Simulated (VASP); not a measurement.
# SrC2 (I4/mmm) in VASP: notebook

Runs on SrC2. Level: PBEsol. Tasks: electric field gradients.

Program: VASP 6.6.1. These are calculated values, not measurements. Logs are shortened: lines on timing, memory, paths and dates and some standing lists are left out, and cuts for length are marked.

## (1) The undisturbed crystal

The structure is tetragonal, space group I4/mmm (No. 139). Conventional cell: a = 4.098 Å, b = 4.098 Å, c = 6.813 Å, α = 90.00°, β = 90.00°, γ = 90.00°. Sr (site symmetry 4/mmm) is surrounded by 10 C at 2.78 to 2.96 Å. Around C (site symmetry 4mm) lie 1 C at 1.25 Å.

The cell comes from a database or a generator and needn't be the stable form of this composition.

## (2) Electric field gradients, PBEsol (shortest bond scaled by 1, crystal datasets)

File INCAR:

```
SYSTEM = SrC2
ALGO     = Normal         ! electronic algorithm
EDIFF    = 1E-8           ! SCF threshold, eV
ENCUT    = 520            ! plane-wave cutoff, eV
GGA      = PS             ! functional
ISIF     = 2              ! what is computed and relaxed
ISMEAR   = -1             ! smearing method
LASPH    = .TRUE.         ! aspherical terms in the spheres
LCHARG   = .FALSE.        ! write CHGCAR
LEFG     = .TRUE.       
LREAL    = .FALSE.        ! projectors in reciprocal space
LWAVE    = .FALSE.        ! write WAVECAR
NBANDS   = 16             ! bands
NELM     = 60             ! most SCF steps
PREC     = Accurate       ! precision mode
SIGMA    = 0.03           ! smearing width, eV
```

File KPOINTS:

```
k-points
0
G
  8 8 8
  0 0 0
```

File POSCAR:

```
SrC2
1.0
   -2.0488908708      2.0488908708      3.4066710956
    2.0488908708     -2.0488908708      3.4066710956
    2.0488908708      2.0488908708     -3.4066710956
Sr C
1 2
Direct
    0.0000000000      0.0000000000      0.0000000000
    0.4079264400      0.4079264400      0.0000000000
    0.5920735600      0.5920735600      0.0000000000
```

Potentials or basis: VASP PAW PBE potentials, release 64 (Sr_sv, C).

Launch:

```console
cat potpaw_PBE.64/Sr_sv/POTCAR potpaw_PBE.64/C/POTCAR > POTCAR
mpirun -np 1 vasp_std > vasp.out
```

OUTCAR:

```text
SYSTEM = SrC2
   EDIFF = 1E-8
   ENCUT = 520
   GGA = PS
   ISIF = 2
   ISMEAR = -1
   LASPH = .TRUE.
   LREAL = .FALSE.
   NELM = 60
   PREC = Accurate

 ion  position               nearest neighbor table
   1  0.000  0.000  0.000-   2 2.78   3 2.78   3 2.96   2 2.96   3 2.96   3 2.96   3 2.96   2 2.96
                             2 2.96   2 2.96
   2  0.408  0.408  0.000-   3 1.25   1 2.78   1 2.96   1 2.96   1 2.96   1 2.96
   3  0.592  0.592  0.000-   2 1.25   1 2.78   1 2.96   1 2.96   1 2.96   1 2.96

  LATTYP: Found a body centered tetragonal cell.
 ALAT       =     4.0977817416
 C/A-ratio  =     1.6626903581

  Lattice vectors:

 A1 = (  -2.0488908708,   2.0488908708,   3.4066710956)
 A2 = (   2.0488908708,  -2.0488908708,   3.4066710956)
 A3 = (   2.0488908708,   2.0488908708,  -3.4066710956)

Analysis of symmetry for initial positions (statically):
=====================================================================
 Subroutine PRICEL returns:
 Original cell was already a primitive cell.

 Routine SETGRP: Setting up the symmetry group for a
 body centered tetragonal supercell.

 Subroutine GETGRP returns: Found 16 space group operations
 (whereof 16 operations were pure point group operations)
 out of a pool of 16 trial point group operations.

The static configuration has the point symmetry D_4h.

Analysis of symmetry for dynamics (positions and initial velocities):
=====================================================================
 Subroutine PRICEL returns:
 Original cell was already a primitive cell.

 Routine SETGRP: Setting up the symmetry group for a
 body centered tetragonal supercell.

 Subroutine GETGRP returns: Found 16 space group operations
 (whereof 16 operations were pure point group operations)
 out of a pool of 16 trial point group operations.

The dynamic configuration has the point symmetry D_4h.

 Subroutine INISYM returns: Found 16 space group operations
 (whereof 16 operations are pure point group operations),
 and found     1 'primitive' translations

----------------------------------------------------------------------------------------

                                     Primitive cell

  volume of cell :      57.2042

  direct lattice vectors                    reciprocal lattice vectors
    -2.048890871  2.048890871  3.406671096     0.000000000  0.244034471  0.146770846
     2.048890871 -2.048890871  3.406671096     0.244034471  0.000000000  0.146770846
     2.048890871  2.048890871 -3.406671096     0.244034471  0.244034471  0.000000000

  length of vectors
     4.472283036  4.472283036  4.472283036     0.284770968  0.284770968  0.345116859

  position of ions in fractional coordinates (direct lattice)
     0.000000000  0.000000000  0.000000000
     0.407926440  0.407926440  0.000000000
     0.592073560  0.592073560  0.000000000

  ion indices of the primitive-cell ions
   primitive index   ion index
                 1           1
                 2           2
                 3           3

----------------------------------------------------------------------------------------

 KPOINTS: k-points

Automatic generation of k-mesh.
 Grid dimensions read from file:
 generate k-points for:    8    8    8

 Generating k-lattice:

  Cartesian coordinates                     Fractional coordinates (reciprocal lattice)
     0.000000000  0.030504309  0.018346356     0.125000000  0.000000000  0.000000000
     0.030504309  0.000000000  0.018346356     0.000000000  0.125000000  0.000000000
     0.030504309  0.030504309  0.000000000     0.000000000  0.000000000  0.125000000

  Length of vectors
     0.035596371  0.035596371  0.043139607

  Shift w.r.t. Gamma in fractional coordinates (k-lattice)
     0.000000000  0.000000000  0.000000000

 Subroutine IBZKPT returns following result:
 ===========================================

 Found     59 irreducible k-points:

 Following reciprocal coordinates:
            Coordinates               Weight
  0.000000  0.000000  0.000000      1.000000
  0.125000 -0.000000  0.000000      8.000000
  0.250000 -0.000000  0.000000      8.000000
  0.375000  0.000000  0.000000      8.000000
  0.500000 -0.000000  0.000000      4.000000
  0.125000  0.125000  0.000000      8.000000
[... 16 lines left out ...]
  0.250000  0.125000  0.125000     16.000000
  0.375000  0.125000  0.125000      8.000000
 [... further k-points ...]
   k-points           NKPTS =     59   k-points in BZ     NKDIM =     59   number of bands    NBANDS=     16
   number of dos      NEDOS =    301   number of ions     NIONS =      3
   total plane-waves  NPLWV =  46656
   dimension x,y,z NGX =    36 NGY =   36 NGZ =   36
   dimension x,y,z NGXF=    72 NGYF=   72 NGZF=   72
   ions per type =               1   2
   NGX,Y,Z   is equivalent  to a cutoff of  13.38, 13.38, 13.38 a.u.
   NGXF,Y,Z  is equivalent  to a cutoff of  26.76, 26.76, 26.76 a.u.
 SYSTEM =  SrC2
   PREC   = accura    normal or accurate (medium, high low for compatibility)
   ISTART =      0    job   : 0-new  1-cont  2-samecut
   ICHARG =      2    charge: 1-file 2-atom 10-const
   ISPIN  =      1    spin polarized calculation?
   LNONCOLLINEAR =      F non collinear calculations
   LSORBIT =      F    spin-orbit coupling
   LASPH  =      T    aspherical Exc in radial PAW
   ENCUT  =  520.0 eV  38.22 Ry    6.18 a.u.   8.32  8.32  8.32*2*pi/ulx,y,z
   NELM   =     60;   NELMIN=  2; NELMDL= -5     # of ELM steps
   EDIFF  = 0.1E-07   stopping-criterion for ELM
   LREAL  =      F    real-space projection
   EDIFFG = 0.1E-06   stopping-criterion for IOM
   NSW    =      0    number of steps for IOM
   IBRION =     -1    ionic relax: 0-MD 1-quasi-New 2-CG
   NFREE  =      0    steps in history (QN), initial steepest desc. (CG)
   ISIF   =      2    stress and relaxation
   ISYM   =      2    0-nonsym 1-usesym 2-fastsym
   POTIM  = 0.5000    time-step for ionic-motion
   TEBEG  =    0.0;   TEEND  =   0.0 temperature during run
   PSTRESS=    0.0 pullay stress
   NELECT =      18.0000    total number of electrons
   NUPDOWN=      -1.0000    fix difference up-down
   EMIN   =  10.00;   EMAX   =-10.00  energy-range for DOS
   EFERMI =   0.00;   METHOD = LEGACY
   ISMEAR =    -1;   SIGMA  =   0.03  broadening in eV -4-tet -1-fermi 0-gaus
   EFERMI_NEDOS =   21; number of points for ismear=-14 and -15
   IALGO  =     38    algorithm
   IMIX   =      4    mixing-type and parameters
     AMIX     =   0.40;   BMIX     =  1.00
     AMIX_MAG =   1.60;   BMIX_MAG =  1.00
  volume/ion in A,a.u.               =      19.07       128.68
  Fermi-wavevector in a.u.,A,eV,Ry     =   1.113499  2.104207 16.869583  1.239879
  Thomas-Fermi vector in A             =   2.250084
   LORBIT       =      0    0 simple, 1 ext, 2 COOP (PROOUT), +10 PAW based schemes
   GGA     = PS    functional components
   LHFCALC =     F    Hartree Fock is set to
   AEXX    =    0.0000 exact exchange contribution
   IVDW    =     0    specifies the selected vdW correction
   LEPSILON=     F    determine dielectric tensor
   LRPA    =     F    only Hartree local field effects (RPA)
 non-spin polarized calculation
  energy-cutoff  :      520.00
  volume of cell :       57.20
 maximum number of plane-waves:      1565
 NGX is ok and might be reduce to    36
   NGX = 17   NGY = 17   NGZ = 17

 number of electron      18.0000000 magnetization

 Free energy of the ion-electron system (eV)
  ---------------------------------------------------
  ext. energy  EPLUGINS =         0.00000000
  ---------------------------------------------------
  free energy    TOTEN  =       -20.81830901 eV

  energy without entropy =      -20.81830901  energy(sigma->0) =      -20.81830901

 E-fermi :   1.1920     XC(G=0):  -9.1460

 val. band max:        0.6002669141   @ k =  -0.3750  -0.3750   0.3750
 cond. band min:       2.1477065104   @ k =   0.5000   0.5000   0.0000
 fundamental gap:      1.5474395963
 Fermi energy:         1.1920240766

 k-point     1 :       0.0000    0.0000    0.0000
  band No.  band energies     occupation
      1     -32.5591      2.00000
      2     -14.5647      2.00000
      3     -14.5647      2.00000
      4     -14.4559      2.00000
      5     -11.8233      2.00000
      6      -1.7093      2.00000
[... 8 lines left out ...]
     15      10.0280      0.00000
     16      10.5029      0.00000

 k-point     2 :       0.1250   -0.0000    0.0000
  band No.  band energies     occupation
      1     -32.5567      2.00000
      2     -14.6315      2.00000
      3     -14.5632      2.00000
      4     -14.4681      2.00000
      5     -11.7344      2.00000
      6      -2.1981      2.00000
[... 8 lines left out ...]
     15       9.8913      0.00000
     16      10.4388      0.00000

 k-point     3 :       0.2500   -0.0000    0.0000
  band No.  band energies     occupation
      1     -32.5509      2.00000
      2     -14.7860      2.00000
      3     -14.5596      2.00000
      4     -14.4892      2.00000
      5     -11.5336      2.00000
      6      -2.6800      2.00000
[... 8 lines left out ...]
     15       9.2313      0.00000
     16       9.6941      0.00000

 k-point     4 :       0.3750    0.0000    0.0000
  band No.  band energies     occupation
      1     -32.5451      2.00000
      2     -14.9264      2.00000
      3     -14.5559      2.00000
      4     -14.5077      2.00000
      5     -11.3474      2.00000
      6      -3.0228      2.00000
[... 8 lines left out ...]
     15       8.6478      0.00000
     16       9.3567      0.00000
[... 324 lines left out ...]
 k-point    22 :       0.1250    0.1250    0.1250
  band No.  band energies     occupation
      1     -32.5451      2.00000
      2     -14.7878      2.00000
      3     -14.6512      2.00000
      4     -14.4936      2.00000
      5     -11.4966      2.00000
      6      -2.6319      2.00000
[... 8 lines left out ...]
     15       9.6338      0.00000
     16       9.6834      0.00000

 k-point    23 :       0.2500    0.1250    0.1250
  band No.  band energies     occupation
      1     -32.5401      2.00000
      2     -14.8482      2.00000
      3     -14.6631      2.00000
      4     -14.5094      2.00000
      5     -11.4573      2.00000
      6      -2.8276      2.00000
[... 8 lines left out ...]
     15       9.4191      0.00000
     16      10.0425      0.00000

 k-point    24 :       0.3750    0.1250    0.1250
  band No.  band energies     occupation
      1     -32.5380      2.00000
      2     -14.8800      2.00000
      3     -14.6580      2.00000
      4     -14.5177      2.00000
      5     -11.4431      2.00000
      6      -2.8935      2.00000
[... 8 lines left out ...]
     15       9.2326      0.00000
     16       9.2631      0.00000

 [... further k-points ...]
[... 5 lines left out ...]
  --------------------------------------------------------------------------------------
  -------------------------------------------------------------------------------------
  Total       -0.4791310     -0.4791310      0.1130797      0.0000000     -0.0000000      0.0000000
  in kB      -13.4195199    -13.4195199      3.1671405      0.0000000     -0.0000000      0.0000000
  external PRESSURE =      -7.8906331 kB  Pullay stress =       0.0000000 kB

 VOLUME and BASIS-vectors are now :
 -----------------------------------------------------------------------------
  energy-cutoff  :      520.00
  volume of cell :       57.20
      direct lattice vectors                 reciprocal lattice vectors
    -2.048890871  2.048890871  3.406671096     0.000000000  0.244034471  0.146770846
     2.048890871 -2.048890871  3.406671096     0.244034471  0.000000000  0.146770846
     2.048890871  2.048890871 -3.406671096     0.244034471  0.244034471  0.000000000

 POSITION                                       TOTAL-FORCE (eV/Angst)
 -----------------------------------------------------------------------------------
      0.00000      0.00000      0.00000         0.000000      0.000000      0.000000
      0.00000      0.00000      2.77934         0.000000      0.000000     -0.685633
      0.00000      0.00000      4.03400        -0.000000     -0.000000      0.685633
 -----------------------------------------------------------------------------------
    total drift:                                0.000000      0.000000      0.000000

  FREE ENERGIE OF THE ION-ELECTRON SYSTEM (eV)
  ---------------------------------------------------
  free  energy   TOTEN  =       -20.8183090138 eV

  energy  without entropy=      -20.8183090137  energy(sigma->0) =      -20.81830901

 Electric field gradients (V/A^2)
---------------------------------------------------------------------
 ion       V_xx      V_yy      V_zz      V_xy      V_xz      V_yz
---------------------------------------------------------------------
   1      30.865    30.865   -61.730     0.000     0.000     0.000
   2      38.260    38.260   -76.519     0.000     0.000     0.000
   3      38.260    38.260   -76.519     0.000     0.000     0.000
---------------------------------------------------------------------

 Electric field gradients after diagonalization (V/A^2)
 (convention: |V_zz| > |V_xx| > |V_yy|)
----------------------------------------------------------------------
 ion       V_xx      V_yy      V_zz     asymmetry (V_yy - V_xx)/ V_zz
----------------------------------------------------------------------
   1      30.865    30.865   -61.730       0.000
   2      38.260    38.260   -76.519       0.000
   3      38.260    38.260   -76.519       0.000
----------------------------------------------------------------------

           NMR quadrupolar parameters

 Cq : quadrupolar parameter    Cq=e*Q*V_zz/h
 eta: asymmetry parameters     (V_yy - V_xx)/ V_zz
 Q  : nuclear electric quadrupole moment in mb (millibarn)
----------------------------------------------------------------------
 ion       Cq(MHz)       eta       Q (mb)
----------------------------------------------------------------------
   1      -0.149       0.000       1.000
   2      -0.185       0.000       1.000
   3      -0.185       0.000       1.000
----------------------------------------------------------------------
```

Wall time 58 s (1 thread of AMD EPYC 9R45 (Zen 5), shared host); peak memory 0.2 GiB.

Results:

```
Free energy            : -20.8183 eV
Pressure               : -0.8 GPa
Largest force          : 0.686 eV/Å
Band gap on the k mesh : 1.55 eV, indirect (least direct gap 2.35 eV)
```

Forces on the atoms (eV/Å):
```
Sr   0.000  0.000  0.000
C    0.000  0.000 -0.686
C    0.000  0.000  0.686
```

Electric field gradients, principal values (V/Å²):
```tsv
atom	Vxx	Vyy	Vzz
1 Sr	30.865	30.865	-61.730
2 C	38.260	38.260	-76.519
3 C	38.260	38.260	-76.519
```

Caveat: the standard files for N, O and F lose accuracy on very short bonds; the PAW data sets were made with another functional, which shifts forces and pressure a little. A k mesh can miss the band edges.

(Part 1 of 2 ends here.)
